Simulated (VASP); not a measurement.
# ScIr (Pm-3m) in VASP: notebook, part 2 of 2

VASP 6.6.1.

### Step 3. Single point, r2SCAN

This run uses another cell than the first one, of 17.26 Å³/atom, 1.020 times its volume.

POSCAR

```
ScIr
1.0
    3.2558784900      0.0000000000      0.0000000000
    0.0000000000      3.2558784900      0.0000000000
    0.0000000000      0.0000000000      3.2558784900
Sc Ir
1 1
Direct
    0.5000000000      0.5000000000      0.5000000000
    0.0000000000      0.0000000000      0.0000000000
```

INCAR.step1

```
ALGO = Normal
EDIFF = 1E-4
ENCUT = 520
GGA = PE
ISMEAR = -1
LASPH = True
LCHARG = False
LREAL = False
LWAVE = True
NBANDS = 17
NELM = 80
PREC = Accurate
SIGMA = 0.1
```

INCAR.step2

```
ALGO = Normal
EDIFF = 1E-6
ENCUT = 520
ISIF = 2
ISMEAR = -1
ISTART = 1
LASPH = True
LCHARG = False
LMIXTAU = True
LREAL = False
LWAVE = False
METAGGA = R2SCAN
NBANDS = 17
NELM = 80
PREC = Accurate
SIGMA = 0.1
```

KPOINTS

```
k-points
0
Gamma
  10 10 10
```

Potentials or basis: VASP PAW PBE potentials, release 64 (Sc_sv, Ir).

Run with:

```sh
> cat potpaw_PBE.64/Sc_sv/POTCAR potpaw_PBE.64/Ir/POTCAR > POTCAR
> cp INCAR.step1 INCAR
> mpirun -np 1 vasp_std > vasp.out
> cp INCAR.step2 INCAR
> mpirun -np 1 vasp_std > vasp.out
```

Run time: 64 s. Hardware: 1 thread of Intel Xeon 6975P-C, shared host; peak memory 0.17 GiB.

It converged, with:

```yaml
Free_energy: -65.9916 eV
Pressure: -5.8 GPa
Band_gap_on_the_k_mesh: zero (band 10 reaches 7.18 eV, above the bottom of band 11 at 6.62 eV)
```

Levels at points of the mesh, in eV from the Fermi level:
| k point | band 8 | band 9 | band 10 | band 11 | band 12 | band 13 |
| --- | --- | --- | --- | --- | --- | --- |
| (0.00, 0.00, 0.00) | -1.88 | -1.88 | -1.88 | 2.49 | 2.49 | 4.40 |
| (0.50, 0.00, 0.00) | -2.37 | -2.37 | -1.35 | 0.43 | 0.51 | 1.84 |
| (0.50, 0.50, 0.00) | -3.20 | -0.20 | 0.38 | 0.71 | 0.71 | 2.96 |
| (0.50, 0.50, 0.50) | -1.00 | -1.00 | -1.00 | -0.12 | -0.12 | 4.39 |

Caveat: the PAW data sets were made with another functional, which shifts forces and pressure a little; spin-orbit coupling is left out, which moves the levels of the heavy elements.

### Step 4. Single point, r2SCAN

This run uses another cell than the first one, of 17.59 Å³/atom, 1.039 times its volume.

POSCAR

```
ScIr
1.0
    3.2766171300      0.0000000000      0.0000000000
    0.0000000000      3.2766171300      0.0000000000
    0.0000000000      0.0000000000      3.2766171300
Sc Ir
1 1
Direct
    0.5000000000      0.5000000000      0.5000000000
    0.0000000000      0.0000000000      0.0000000000
```

INCAR.step1

```
ALGO     = Normal         # electronic algorithm
EDIFF    = 1E-4           # SCF threshold, eV
ENCUT    = 520            # plane-wave cutoff, eV
GGA      = PE             # functional
ISMEAR   = -1             # smearing method
LASPH    = True           # aspherical terms in the spheres
LCHARG   = False          # write CHGCAR
LREAL    = False          # projectors in reciprocal space
LWAVE    = True           # write WAVECAR
NBANDS   = 17             # bands
NELM     = 80             # most SCF steps
PREC     = Accurate       # precision mode
SIGMA    = 0.1            # smearing width, eV
```

INCAR.step2

```
ALGO     = Normal         # electronic algorithm
EDIFF    = 1E-6           # SCF threshold, eV
ENCUT    = 520            # plane-wave cutoff, eV
ISIF     = 2              # what is computed and relaxed
ISMEAR   = -1             # smearing method
ISTART   = 1            
LASPH    = True           # aspherical terms in the spheres
LCHARG   = False          # write CHGCAR
LMIXTAU  = True         
LREAL    = False          # projectors in reciprocal space
LWAVE    = False          # write WAVECAR
METAGGA  = R2SCAN         # meta-GGA
NBANDS   = 17             # bands
NELM     = 80             # most SCF steps
PREC     = Accurate       # precision mode
SIGMA    = 0.1            # smearing width, eV
```

KPOINTS is that of step 3.

Run with:

```sh
> cat potpaw_PBE.64/Sc_sv/POTCAR potpaw_PBE.64/Ir/POTCAR > POTCAR
> cp INCAR.step1 INCAR
> mpirun -np 1 vasp_std > vasp.out
> cp INCAR.step2 INCAR
> mpirun -np 1 vasp_std > vasp.out
```

Wall time 63 s (1 thread of Intel Xeon 6975P-C, shared host); peak memory 0.17 GiB.

The run converged. Its results:

* Free energy: -65.9621 eV
* Pressure: -8.6 GPa
* Band gap on the k mesh: zero (band 10 reaches 6.96 eV, above the bottom of band 11 at 6.42 eV)

Levels at points of the mesh, in eV from the Fermi level:
```tsv
k point	band 8	band 9	band 10	band 11	band 12	band 13
(0.00, 0.00, 0.00)	-1.83	-1.83	-1.83	2.46	2.46	4.32
(0.50, 0.00, 0.00)	-2.31	-2.31	-1.31	0.41	0.56	1.84
(0.50, 0.50, 0.00)	-3.11	-0.19	0.38	0.70	0.70	2.93
(0.50, 0.50, 0.50)	-0.95	-0.95	-0.95	-0.11	-0.11	4.27
```

Caveat: the PAW data sets were made with another functional, which shifts forces and pressure a little; spin-orbit coupling is left out, which moves the levels of the heavy elements.

### Step 5. Relaxation of cell and atoms, r2SCAN

This run uses another cell than the first one, of 16.48 Å³/atom, 0.973 times its volume.

POSCAR

```
ScIr
1.0
    3.2060000000      0.0000000000      0.0000000000
    0.0000000000      3.2060000000      0.0000000000
    0.0000000000      0.0000000000      3.2060000000
Sc Ir
1 1
Direct
    0.5000000000      0.5000000000      0.5000000000
    0.0000000000      0.0000000000      0.0000000000
```

INCAR.step1

```
  PREC = Accurate
  ENCUT = 600
  ISMEAR = -1
  SIGMA = 0.1
  LREAL = F
  LASPH = T
  NELM = 100
  GGA = PE
  ALGO = Normal
  EDIFF = 1E-4
  LWAVE = T
  LCHARG = F
```

INCAR.step2

```
  PREC = Accurate
  ENCUT = 600
  EDIFF = 1E-6
  ISMEAR = -1
  SIGMA = 0.1
  LREAL = F
  LASPH = T
  NELM = 100
  ALGO = Normal
  ISIF = 3
  LWAVE = F
  LCHARG = F
  METAGGA = R2SCAN
  LMIXTAU = T
  IBRION = 2
  NSW = 80
  EDIFFG = -0.01
  ISTART = 1
```

KPOINTS

```
regular mesh
0
Gamma
  10 10 10
```

Run with:

```sh
> cat potpaw_PBE.64/Sc_sv/POTCAR potpaw_PBE.64/Ir/POTCAR > POTCAR
> cp INCAR.step1 INCAR
> mpirun -np 1 vasp_std > vasp.out
> cp INCAR.step2 INCAR
> mpirun -np 1 vasp_std > vasp.out
```

Wall time 4.3 min (1 thread of Intel Xeon 6975P-C, shared host); peak memory 0.2 GiB.

Results (log left out):

```yaml
Free_energy: -66.0132 eV
Relaxed_volume: 16.67 Å³/atom
Relaxed_cell: a = 3.219 Å, b = 3.219 Å, c = 3.219 Å, α = 90.00°, β = 90.00°, γ = 90.00°
Space_group_after_relaxing_to_0.05_Å: Pm-3m (No. 221)
Energy_gained_by_relaxing: 1.3 meV/atom
Ionic_steps: 3
Pressure_after_relaxing: 0.0 GPa
Band_gap_on_the_k_mesh: zero (band 10 reaches 7.60 eV, above the bottom of band 11 at 7.01 eV)
```

Step by step:
| step | energy change (eV) | largest force (eV/Å) | pressure (GPa) | volume (Å³) |
| --- | --- | --- | --- | --- |
| 1 | 0.0000 | 0.0000 | 2.15 | 32.95 |
| 2 | 0.0047 | 0.0000 | -3.39 | 34.02 |
| 3 | -0.0027 | 0.0000 | 0.00 | 33.35 |

Final structure:
```yaml
crystal:
  lattice:
    - [3.21875, 0.00000, 0.00000]
    - [0.00000, 3.21875, 0.00000]
    - [0.00000, 0.00000, 3.21875]
  atoms:
    - { symbol: Sc, position: [0.50000, 0.50000, 0.50000] }
    - { symbol: Ir, position: [0.00000, 0.00000, 0.00000] }
```

Levels at points of the mesh, in eV from the Fermi level:
```csv
k point,band 8,band 9,band 10,band 11,band 12,band 13
"(0.00, 0.00, 0.00)",-1.99,-1.99,-1.99,2.53,2.53,4.53
"(0.50, 0.00, 0.00)",-2.48,-2.48,-1.42,0.42,0.47,1.84
"(0.50, 0.50, 0.00)",-3.38,-0.22,0.40,0.75,0.75,3.03
"(0.50, 0.50, 0.50)",-1.11,-1.11,-1.11,-0.13,-0.13,4.61
```

Caveat: the PAW data sets were made with another functional, which shifts forces and pressure a little; spin-orbit coupling is left out, which moves the levels of the heavy elements. Zero-point motion and thermal expansion aren't in these numbers.

### Step 6. Relaxation of the atoms, r2SCAN

This run uses another cell than the first one, of 15.60 Å³/atom, 0.922 times its volume.

POSCAR

```
ScIr
1.0
    3.1479877000      0.0000000000      0.0000000000
    0.0000000000      3.1479877000      0.0000000000
    0.0000000000      0.0000000000      3.1479877000
Sc Ir
1 1
Direct
    0.5000000000      0.5000000000      0.5000000000
    0.0000000000      0.0000000000      0.0000000000
```

INCAR.step1

```
SYSTEM = ScIr
PREC = Accurate ; ENCUT = 520
ISMEAR = -1 ; SIGMA = 0.1
LREAL = .FALSE. ; LASPH = .TRUE.
NELM = 80 ; GGA = PE
ALGO = Normal ; EDIFF = 1E-4
LWAVE = .TRUE. ; LCHARG = .FALSE.
```

INCAR.step2

```
SYSTEM = ScIr
PREC = Accurate ; ENCUT = 520
EDIFF = 1E-6 ; ISMEAR = -1
SIGMA = 0.1 ; LREAL = .FALSE.
LASPH = .TRUE. ; NELM = 80
ALGO = Normal ; ISIF = 2
LWAVE = .FALSE. ; LCHARG = .FALSE.
METAGGA = R2SCAN ; LMIXTAU = .TRUE.
IBRION = 2 ; NSW = 50
EDIFFG = -0.01 ; ISTART = 1
```

KPOINTS

```
Automatic mesh
0
G
  10 10 10
  0 0 0
```

Potentials or basis: VASP PAW PBE potentials, release 64 (Sc_sv, Ir).

Run with:

```sh
> cat potpaw_PBE.64/Sc_sv/POTCAR potpaw_PBE.64/Ir/POTCAR > POTCAR
> cp INCAR.step1 INCAR
> mpirun -np 1 vasp_std > vasp.out
> cp INCAR.step2 INCAR
> mpirun -np 1 vasp_std > vasp.out
```

It took 52 s on 1 thread of Intel Xeon 6975P-C, shared host; peak memory 0.16 GiB.

It converged, with:

| Property | Result |
| --- | --- |
| Free energy | -65.9250 eV |
| Pressure after relaxing | 13.8 GPa |
| Band gap on the k mesh | zero (band 10 reaches 8.44 eV, above the bottom of band 11 at 7.79 eV) |

Final structure:
```cif
data_structure
_symmetry_space_group_name_H-M 'P 1'
_symmetry_Int_Tables_number 1
_cell_length_a 3.1480
_cell_length_b 3.1480
_cell_length_c 3.1480
_cell_angle_alpha 90.000
_cell_angle_beta 90.000
_cell_angle_gamma 90.000
_cell_volume 31.20
loop_
_atom_site_label
_atom_site_type_symbol
_atom_site_fract_x
_atom_site_fract_y
_atom_site_fract_z
_atom_site_occupancy
Sc1 Sc 0.50000 0.50000 0.50000 1
Ir1 Ir 0.00000 0.00000 0.00000 1
```

Levels at points of the mesh, in eV from the Fermi level:
```
           k point  band 7  band 8  band 9  band 10  band 11  band 12  band 13  band 14
(0.00, 0.00, 0.00)   -5.63   -2.20   -2.20    -2.20     2.59     2.59     4.79     4.79
(0.50, 0.00, 0.00)   -3.26   -2.72   -2.72    -1.57     0.20     0.55     1.80     1.80
(0.50, 0.50, 0.00)   -3.75   -3.75   -0.25     0.42     0.83     0.83     3.14     4.82
(0.50, 0.50, 0.50)   -4.20   -1.33   -1.33    -1.33    -0.16    -0.16     4.92     4.97
```

Caveat: the relaxation stopped at its first step, so nothing moved; the PAW data sets were made with another functional, which shifts forces and pressure a little; spin-orbit coupling is left out, which moves the levels of the heavy elements.

### Step 7. Overview

```csv
task,cell,cutoff (eV),gap on the mesh (eV),pressure (GPa)
single point,"a = 3.235 Å, 2 atoms",520,none,-2.7
single point,"a = 3.256 Å, 2 atoms",520,none,-5.8
single point,"a = 3.277 Å, 2 atoms",520,none,-8.6
relaxation of cell and atoms,"relaxed from a = 3.206 Å, 2 atoms",600,none,0.0
relaxation of the atoms,"atoms relaxed from a = 3.148 Å, 2 atoms",520,none,13.8
```

Alike in all rows: level r2SCAN; potentials or basis VASP PAW PBE potentials, release 64 (Sc_sv, Ir); no spin polarisation; k mesh 10 × 10 × 10; smearing fermi-dirac 0.1 eV.

Caveats: the PAW data sets were made with another functional, which shifts forces and pressure a little; spin-orbit coupling is left out, which moves the levels of the heavy elements; the relaxation stopped at its first step, so nothing moved (some runs).

Total energies depend on the potentials used, so only differences within one code and one set of settings carry meaning.
